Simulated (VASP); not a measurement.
**LiF (Griceite) with PBE + D3(BJ): from relaxation to properties**

Wanted: the relaxed cell of LiF (Griceite) and its properties. The steps: full relaxation (PBE + D3(BJ)), second relaxation, single point with fields (PBE + D3(BJ)), band structure (PBE + D3(BJ)), total and projected DOS (PBE + D3(BJ)), independent-particle dielectric function (PBE + D3(BJ)), volume scan with PBE + D3(BJ) and fit for PBE + D3(BJ). The start is a cell from a database of measured crystal structures.

Main program and level: VASP 6.6.1; PBE with D3(BJ); plane waves and PAW (Li_sv, F).

Report form: the programs' logs are mostly left out.

## Step 1: Set-up

Before any relaxation, the start is as follows. Symmetry: Fm-3m, No. 225, cubic system. The conventional cell has a = 4.028 Å, b = 4.028 Å, c = 4.028 Å, α = 90.00°, β = 90.00°, γ = 90.00°. Nearest to Li lie 6 F at 2.01 Å. F has 6 Li at 2.01 Å nearest. Farther neighbours and most contacts between anions are not listed.

Structure file:

```cif
data_structure
_symmetry_space_group_name_H-M 'P 1'
_symmetry_Int_Tables_number 1
_cell_length_a 2.8482
_cell_length_b 2.8482
_cell_length_c 2.8482
_cell_angle_alpha 60.000
_cell_angle_beta 60.000
_cell_angle_gamma 60.000
_cell_volume 16.34
loop_
_atom_site_label
_atom_site_type_symbol
_atom_site_fract_x
_atom_site_fract_y
_atom_site_fract_z
_atom_site_occupancy
Li1 Li 0.00000 0.00000 0.00000 1
F2 F 0.50000 0.50000 0.50000 1
```

## Step 2: Full relaxation (PBE + D3(BJ))

Properties are meant for the cell that this level of theory prefers, so cell and atoms are relaxed first (ISIF = 3) until forces and stress are small; EDIFFG sets the threshold. PBE, the usual starting point, adds the gradient of the density. A dispersion term adds the long-range attraction that semilocal functionals lack. D3 with Becke-Johnson damping keeps a finite attraction at short range.

Input file INCAR:

```
SYSTEM = LiF
PREC = Accurate
ENCUT = 650
EDIFF = 1E-06
NELM = 100
ISMEAR = 0
SIGMA = 0.05
LREAL = .FALSE.
ALGO = Normal
GGA = PE
IVDW = 12
NBANDS = 11
LORBIT = 11
LWAVE = .FALSE.
LCHARG = .FALSE.
KPAR = 2
IBRION = 2
NSW = 60
ISIF = 3
EDIFFG = -0.01
```

Input file POSCAR:

```
LiF
1.0
    0.0000000000      2.0140000000      2.0140000000
    2.0140000000      0.0000000000      2.0140000000
    2.0140000000      2.0140000000      0.0000000000
Li F
1 1
Direct
    0.0000000000      0.0000000000      0.0000000000
    0.5000000000      0.5000000000      0.5000000000
```

Input file KPOINTS:

```
Automatic mesh
0
Gamma
10 10 10
0 0 0
```

PAW data sets: Li_sv and F (PBE family, release 64).

The run is started by

```sh
$ mpirun -np 2 vasp_std
```

It took 4.6 s on 2 MPI ranks of Intel Xeon 6975P-C (Granite Rapids), shared host; peak memory 0.27 GiB; 7.2 s of CPU time.

The gap is read on the k-mesh alone, so it is an upper bound where the band edges lie off the mesh. The run keeps the 48 symmetry operations of its start, so it cannot find a distortion of lower symmetry.

The steps of the relaxation:

```
step  energy less that of the first step (eV)  largest force (eV/Å)  pressure (GPa)  volume (Å³)
   1                                   0.0000                0.0000           -2.47        16.34
   2                                  -0.0034                0.0000           -1.16        16.04
   3                                  -0.0043                0.0000           -0.04        15.81
```

```
conventional cell, symmetrised  before  after  change
                         a (Å)   4.028  3.984  -1.1 %
                         b (Å)   4.028  3.984  -1.1 %
                         c (Å)   4.028  3.984  -1.1 %
              volume (Å³/atom)    8.17   7.90  -3.3 %
```

Final coordinates:

```xyz
2
Lattice="0.0000 1.9919 1.9919 1.9919 0.0000 1.9919 1.9919 1.9919 0.0000" Properties=species:S:1:pos:R:3 pbc="T T T"
Li    0.0000    0.0000    0.0000
F     1.9919    1.9919    1.9919
```

This step gave:

```
electrons                       : 10
bands                           : 11
irreducible k-points            : 47
symmetry operations             : 48
free energy (TOTEN)             : -10.00 eV
Fermi energy                    : -0.4711 eV
pressure                        : -0.04404 GPa
metallic                        : no
valence top at k                : 0, 0, 0
conduction bottom at k          : 0, 0, 0
least direct gap at k           : 0, 0, 0
SCF cycles over all ionic steps : 24
gap on the k-mesh               : 9.385 eV
least direct gap on the k-mesh  : 9.385 eV
```

It ends with forces that vanish by symmetry and a pressure of -0.04 GPa. The volume lies -3.3 % from that of the database's start, which holds the thermal and zero-point expansion of its experiment.

## Step 3: Second relaxation

A relaxation keeps the plane waves of the cell it began with, so it is repeated from the new cell, on a basis made for it.

INCAR is that of step 2.

Input file POSCAR:

```
LiF
1.0
    0.0000000000      1.9919231069      1.9919231069
    1.9919231069      0.0000000000      1.9919231069
    1.9919231069      1.9919231069      0.0000000000
Li F
1 1
Direct
    0.0000000000      0.0000000000      0.0000000000
    0.5000000000      0.5000000000      0.5000000000
```

KPOINTS is that of step 2.

The run is started by

```sh
$ mpirun -np 2 vasp_std
```

It took 3.6 s on 2 MPI ranks; peak memory 0.27 GiB; 5.9 s of CPU time.

Little changed from the start: no atom moved by 0.005 Å and no cell edge by 0.1 %.

This step gave:

* free energy (TOTEN): -10.000 eV
* Fermi energy: -0.5358 eV
* pressure: -0.07469 GPa
* SCF cycles over all ionic steps: 12

It ends with forces that vanish by symmetry and a pressure of -0.07 GPa. The volume moved by under 0.01 %: the run met its threshold at the first step.

## Step 4: Single point with fields (PBE + D3(BJ))

The relaxed cell gets a fresh self-consistent run, on a basis set for its own volume, to fix the density and to check the remaining stress.

INCAR, as its differences from that of step 3:

```diff
@@ -14,7 +14,5 @@
 LWAVE = .FALSE.
-LCHARG = .FALSE.
-KPAR = 2
-IBRION = 2
-NSW = 60
-ISIF = 3
-EDIFFG = -0.01
+LCHARG = .TRUE.
+ISIF = 2
+LELF = .TRUE.
+LVHAR = .TRUE.
```

POSCAR is that of step 3.

KPOINTS is that of step 3.

The run is started by

```sh
$ mpirun -np 2 vasp_std
```

Run time: 3.8 s. Hardware: 2 MPI ranks; peak memory 0.25 GiB.

Numbers from this step:

| Property | Result |
| --- | --- |
| SCF cycles | 12 |
| bands | 12 |
| Fermi energy | -0.572 eV |
| pressure | -0.07375 GPa |

Valence electrons inside each PAW sphere by angular momentum. Sphere charges, by row:

```
atom  s (e)  p (e)  d (e)  tot (e)
 Li1  2.019  0.051      0     2.07
  F2  1.725  4.422      0    6.146
```

ELF in the ac plane of the conventional cell at fractional y = 0.000, with atoms of Li and F within 0.2 Å of it. It is the smooth field of the valence electrons, not physical close to the nuclei.

Ten even steps from '_' (0.03) to '@' (0.97), each cell a mean:
```
@@**__::**%%##**##%%++__::%%
--..__..++##%%%%%%##--____::
________::++**##**==..______
++==::____..::::..____..--++
%%##**::______..______==##%%
##%%##==__..**##==__..**%%##
**##%%++__--@@@@##..::##%%**
**##%%++__::%%@@**__::**%%##
%%%%##--____::--..__..++##%%
##**==..______________::++**
::..____..--++++==::____..::
..______==##%%%%##**::______
##==__..**%%####%%##==__..**
@@##..::##%%****##%%++__--@@
```
Columns run along a (4.0 Å), rows up along c (4.0 Å), edges of the conventional cell, whose origin can differ from the input's. Atoms in or near the plane, at fractional coordinates: Li at (0.00, 0.00), Li at (0.50, 0.50), F at (0.50, 0.00), F at (0.00, 0.50).

Valence density in the ac plane of the conventional cell at fractional y = 0.000, with atoms of Li and F within 0.2 Å of it. It is the smooth field of the valence electrons, not physical close to the nuclei.

Ten even steps from '0' (0 e/Å³) to '9' (13 e/Å³), each cell a mean:
```
41000267410003
00000022100000
00000000000000
00000000000000
10000000000001
53000012100014
95100046200027
74100034100026
21000000000002
00000000000000
00000000000000
00000011000000
21000145300001
62000279510004
```
Columns run along a (4.0 Å), rows up along c (4.0 Å), edges of the conventional cell, whose origin can differ from the input's. Atoms in or near the plane, at fractional coordinates: Li at (0.00, 0.00), Li at (0.50, 0.50), F at (0.50, 0.00), F at (0.00, 0.50).

Electrostatic potential energy in the ac plane of the conventional cell at fractional y = 0.000, with atoms of Li and F within 0.2 Å of it. With pseudopotentials it is smooth inside the atoms' cores, unlike the true potential.

Ten even steps from '_' (-52 eV) to '@' (6 eV), each cell a mean:
```
..++%%@@@@++____::%%@@@@##--
**%%@@@@@@%%++==##@@@@@@%%##
@@@@@@@@@@@@@@@@@@@@@@@@@@@@
@@@@@@@@@@@@@@@@@@@@@@@@@@@@
##%%@@@@@@@@%%%%%%@@@@@@@@%%
..==%%@@@@%%++--**%%@@@@##::
__..##@@@@**..__--%%@@@@==__
__::%%@@@@##--..++%%@@@@++__
==##@@@@@@%%##**%%@@@@@@%%++
@@@@@@@@@@@@@@@@@@@@@@@@@@@@
@@@@@@@@@@@@@@@@@@@@@@@@@@@@
%%%%@@@@@@@@%%##%%@@@@@@@@%%
--**%%@@@@##::..==%%@@@@%%++
__--%%@@@@==____..##@@@@**..
```
Columns run along a (4.0 Å; values clipped at the 3rd and 97th percentile), rows up along c (4.0 Å), edges of the conventional cell, whose origin can differ from the input's. Atoms in or near the plane, at fractional coordinates: Li at (0.00, 0.00), Li at (0.50, 0.50), F at (0.50, 0.00), F at (0.00, 0.50).

In this run the pressure is -0.07 GPa, small enough to go on.

## Step 5: Band structure (PBE + D3(BJ))

The mesh alone shows little of the dispersion and can miss band extrema, so KPOINTS_OPT adds a path through the symmetry points after the self-consistent cycle.

Input file INCAR:

```
SYSTEM = LiF
PREC = Accurate
ENCUT = 650
EDIFF = 1E-06
NELM = 100
ISMEAR = 0
SIGMA = 0.05
LREAL = .FALSE.
ALGO = Normal
GGA = PE
IVDW = 12
NBANDS = 17
LORBIT = 11
LWAVE = .FALSE.
LCHARG = .FALSE.
KPAR = 2
```

POSCAR is that of step 4.

KPOINTS is that of step 4.

Input file KPOINTS_OPT:

```
Line mode
16
Line-mode
Reciprocal
  0.00000000   0.00000000   0.00000000 GAMMA
  0.50000000   0.00000000   0.50000000 X

  0.50000000   0.00000000   0.50000000 X
  0.50000000   0.25000000   0.75000000 W

  0.50000000   0.25000000   0.75000000 W
  0.37500000   0.37500000   0.75000000 K

  0.37500000   0.37500000   0.75000000 K
  0.00000000   0.00000000   0.00000000 GAMMA

  0.00000000   0.00000000   0.00000000 GAMMA
  0.50000000   0.50000000   0.50000000 L

  0.50000000   0.50000000   0.50000000 L
  0.62500000   0.25000000   0.62500000 U

  0.62500000   0.25000000   0.62500000 U
  0.50000000   0.25000000   0.75000000 W

  0.50000000   0.25000000   0.75000000 W
  0.50000000   0.50000000   0.50000000 L

  0.50000000   0.50000000   0.50000000 L
  0.37500000   0.37500000   0.75000000 K

  0.62500000   0.25000000   0.62500000 U
  0.50000000   0.00000000   0.50000000 X
```

The run is started by

```sh
$ mpirun -np 2 vasp_std
```

It took 12 s on 2 MPI ranks; peak memory 0.29 GiB; 20 s of CPU time.

Numbers from this step:

```
SCF cycles                        : 13
bands                             : 17
Fermi energy                      : -0.3775 eV
pressure                          : -0.05684 GPa
least gap on mesh and path        : 9.384 eV
least direct gap on mesh and path : 9.385 eV
valence top at k                  : 0.05, 0.05, 0.1
```

The electronic bands at the labelled points (eV, zero at the valence-band top; v1 is the highest filled band, c1 the lowest empty one):

```
          point     v3     v2     v1     c1     c2
              Γ   0.00   0.00   0.00   9.38  24.41
0.53 of the way  -1.65  -0.59  -0.59  12.00  18.66
              X  -3.15  -1.05  -1.05  15.12  16.63
0.53 of the way  -2.84  -1.44  -0.93  15.15  15.87
              W  -2.18  -2.18  -0.83  15.32  15.32
0.47 of the way  -2.49  -1.81  -0.81  15.06  15.22
              K  -2.62  -1.63  -0.77  14.72  15.20
0.53 of the way  -1.45  -0.70  -0.07  11.17  17.53
              Γ   0.00   0.00   0.00   9.38  24.41
0.53 of the way  -1.56  -0.14  -0.14  10.70  18.02
              L  -2.62  -0.24  -0.24  10.95  17.13
0.47 of the way  -2.49  -1.00  -0.42  12.18  16.29
              U  -2.62  -1.63  -0.77  14.72  15.20
0.53 of the way  -2.49  -1.81  -0.81  15.06  15.22
              W  -2.18  -2.18  -0.83  15.32  15.32
0.47 of the way  -2.41  -1.39  -0.53  12.94  15.95
              L  -2.62  -0.24  -0.24  10.95  17.13
0.47 of the way  -2.49  -1.00  -0.42  12.18  16.29
              K  -2.62  -1.63  -0.77  14.72  15.20
      jump to U  -2.62  -1.63  -0.77  14.72  15.20
0.47 of the way  -2.99  -1.26  -0.96  15.13  15.94
              X  -3.15  -1.05  -1.05  15.12  16.63
```

Of the projections kept (Li, F), the largest for each band there; the rest of the weight can lie on other orbitals:

```
point      v3      v2      v1       c1       c2
    Γ  F 0.99  F 0.99  F 0.99  Li 0.50  Li 0.97
    X  F 0.96  F 0.98  F 0.98   F 0.61        -
    W  F 0.97  F 0.97  F 0.98   F 0.56   F 0.56
    K  F 0.97  F 0.97  F 0.99  Li 0.62   F 0.58
    Γ  F 0.99  F 0.99  F 0.99  Li 0.50  Li 0.97
    L  F 0.95  F 1.00  F 1.00  Li 0.71   F 0.71
```

The path finds the gap of the mesh within 0.02 eV, so the mesh comes close to both band edges.

## Step 6: Total and projected DOS (PBE + D3(BJ))

A density of states needs more k-points than a total energy; ISMEAR = -5 takes tetrahedra, and LORBIT projects the states on the PAW spheres. The mesh is finer than in the run before.

INCAR, as its differences from that of step 5:

```diff
@@ -5,3 +5,3 @@
 NELM = 100
-ISMEAR = 0
+ISMEAR = -5
 SIGMA = 0.05
@@ -16 +16,2 @@
 KPAR = 2
+NEDOS = 2001
```

POSCAR is that of step 5.

Input file KPOINTS:

```
Automatic mesh
0
Gamma
14 14 14
0 0 0
```

The run is started by

```sh
$ mpirun -np 2 vasp_std
```

The job ended after 9.4 s (2 MPI ranks; peak memory 0.3 GiB).

Numbers from this step:

- irreducible k-points: 104
- Fermi energy: -0.7814 eV
- pressure: -0.05725 GPa
- valence top at k: -0.07143, 0.07143, 0
- gap on the k-mesh: 9.384 eV

The density of states has structure finer than the step of the table below, so its rows give means over 2 eV, whole bins alone (the curve runs from -12.0 to 17.3 eV). Peaks (eV: height): total -2.4: 3.09, -0.4: 3.68, 11.2: 0.563, 16.1: 0.962; F p -2.4: 2.02, -0.4: 2.97; Li p -2.4: 0.0328, 15.1: 0.104, 15.8: 0.183; F s 11.2: 0.0568; Li s -2.4: 0.0475, -0.8: 0.0114, 11.2: 0.0263, 17.0: 0.0337.

States under -12.0 eV and over 17.3 eV are left out. Density of states against energy, zero at the valence-band top; means over each step; values in states/eV/cell:

```
energy (eV)   total      F p     Li p      F s     Li s
         -6       0        0        0        0        0
         -4  0.0125  0.00758   2.9e-4   9.8e-6   1.2e-5
         -2    1.49     1.02   0.0159  0.00370   0.0164
          0    1.50     1.19  0.00810   6.4e-4  0.00216
          2       0        0        0        0        0
          4       0        0        0        0        0
          6       0        0        0        0        0
          8       0        0        0        0        0
         10   0.108  0.00745  0.00748   0.0138   0.0113
         12   0.482   0.0514   0.0821   0.0402   0.0163
         14   0.380   0.0764   0.0775   0.0148  0.00513
         16   0.753    0.152    0.129   7.7e-4   0.0119
```

The gap on this mesh is 9.38 eV. In the top eV of the valence band the largest shares in the PAW spheres are F p 79 %; in the lowest eV of the conduction band, F s 14 %, Li s 13 % and F p 5 %. The rest lies in smaller channels or between the spheres.

(Continued in part 2 of 2.)

[Lines on the potential files, build, host, timing and source positions are cut from VASP's logs without a mark.]

[Logs are printed without paths, hosts, clocks, repeated set-up lines and the standing remarks that a program may print on its own settings, such as how far it seeks lower states.]

[Hosts, paths, dates, database ids (printed as entryN), source tags and the programs' standing remarks are cut or masked in the printed files.]

[A measured line is paired with the nearest computed mode of its activity, which favours agreement.]

[In band tables of VASP the shares of atoms and orbitals are scaled to a sum of 1 inside the atoms' spheres.]
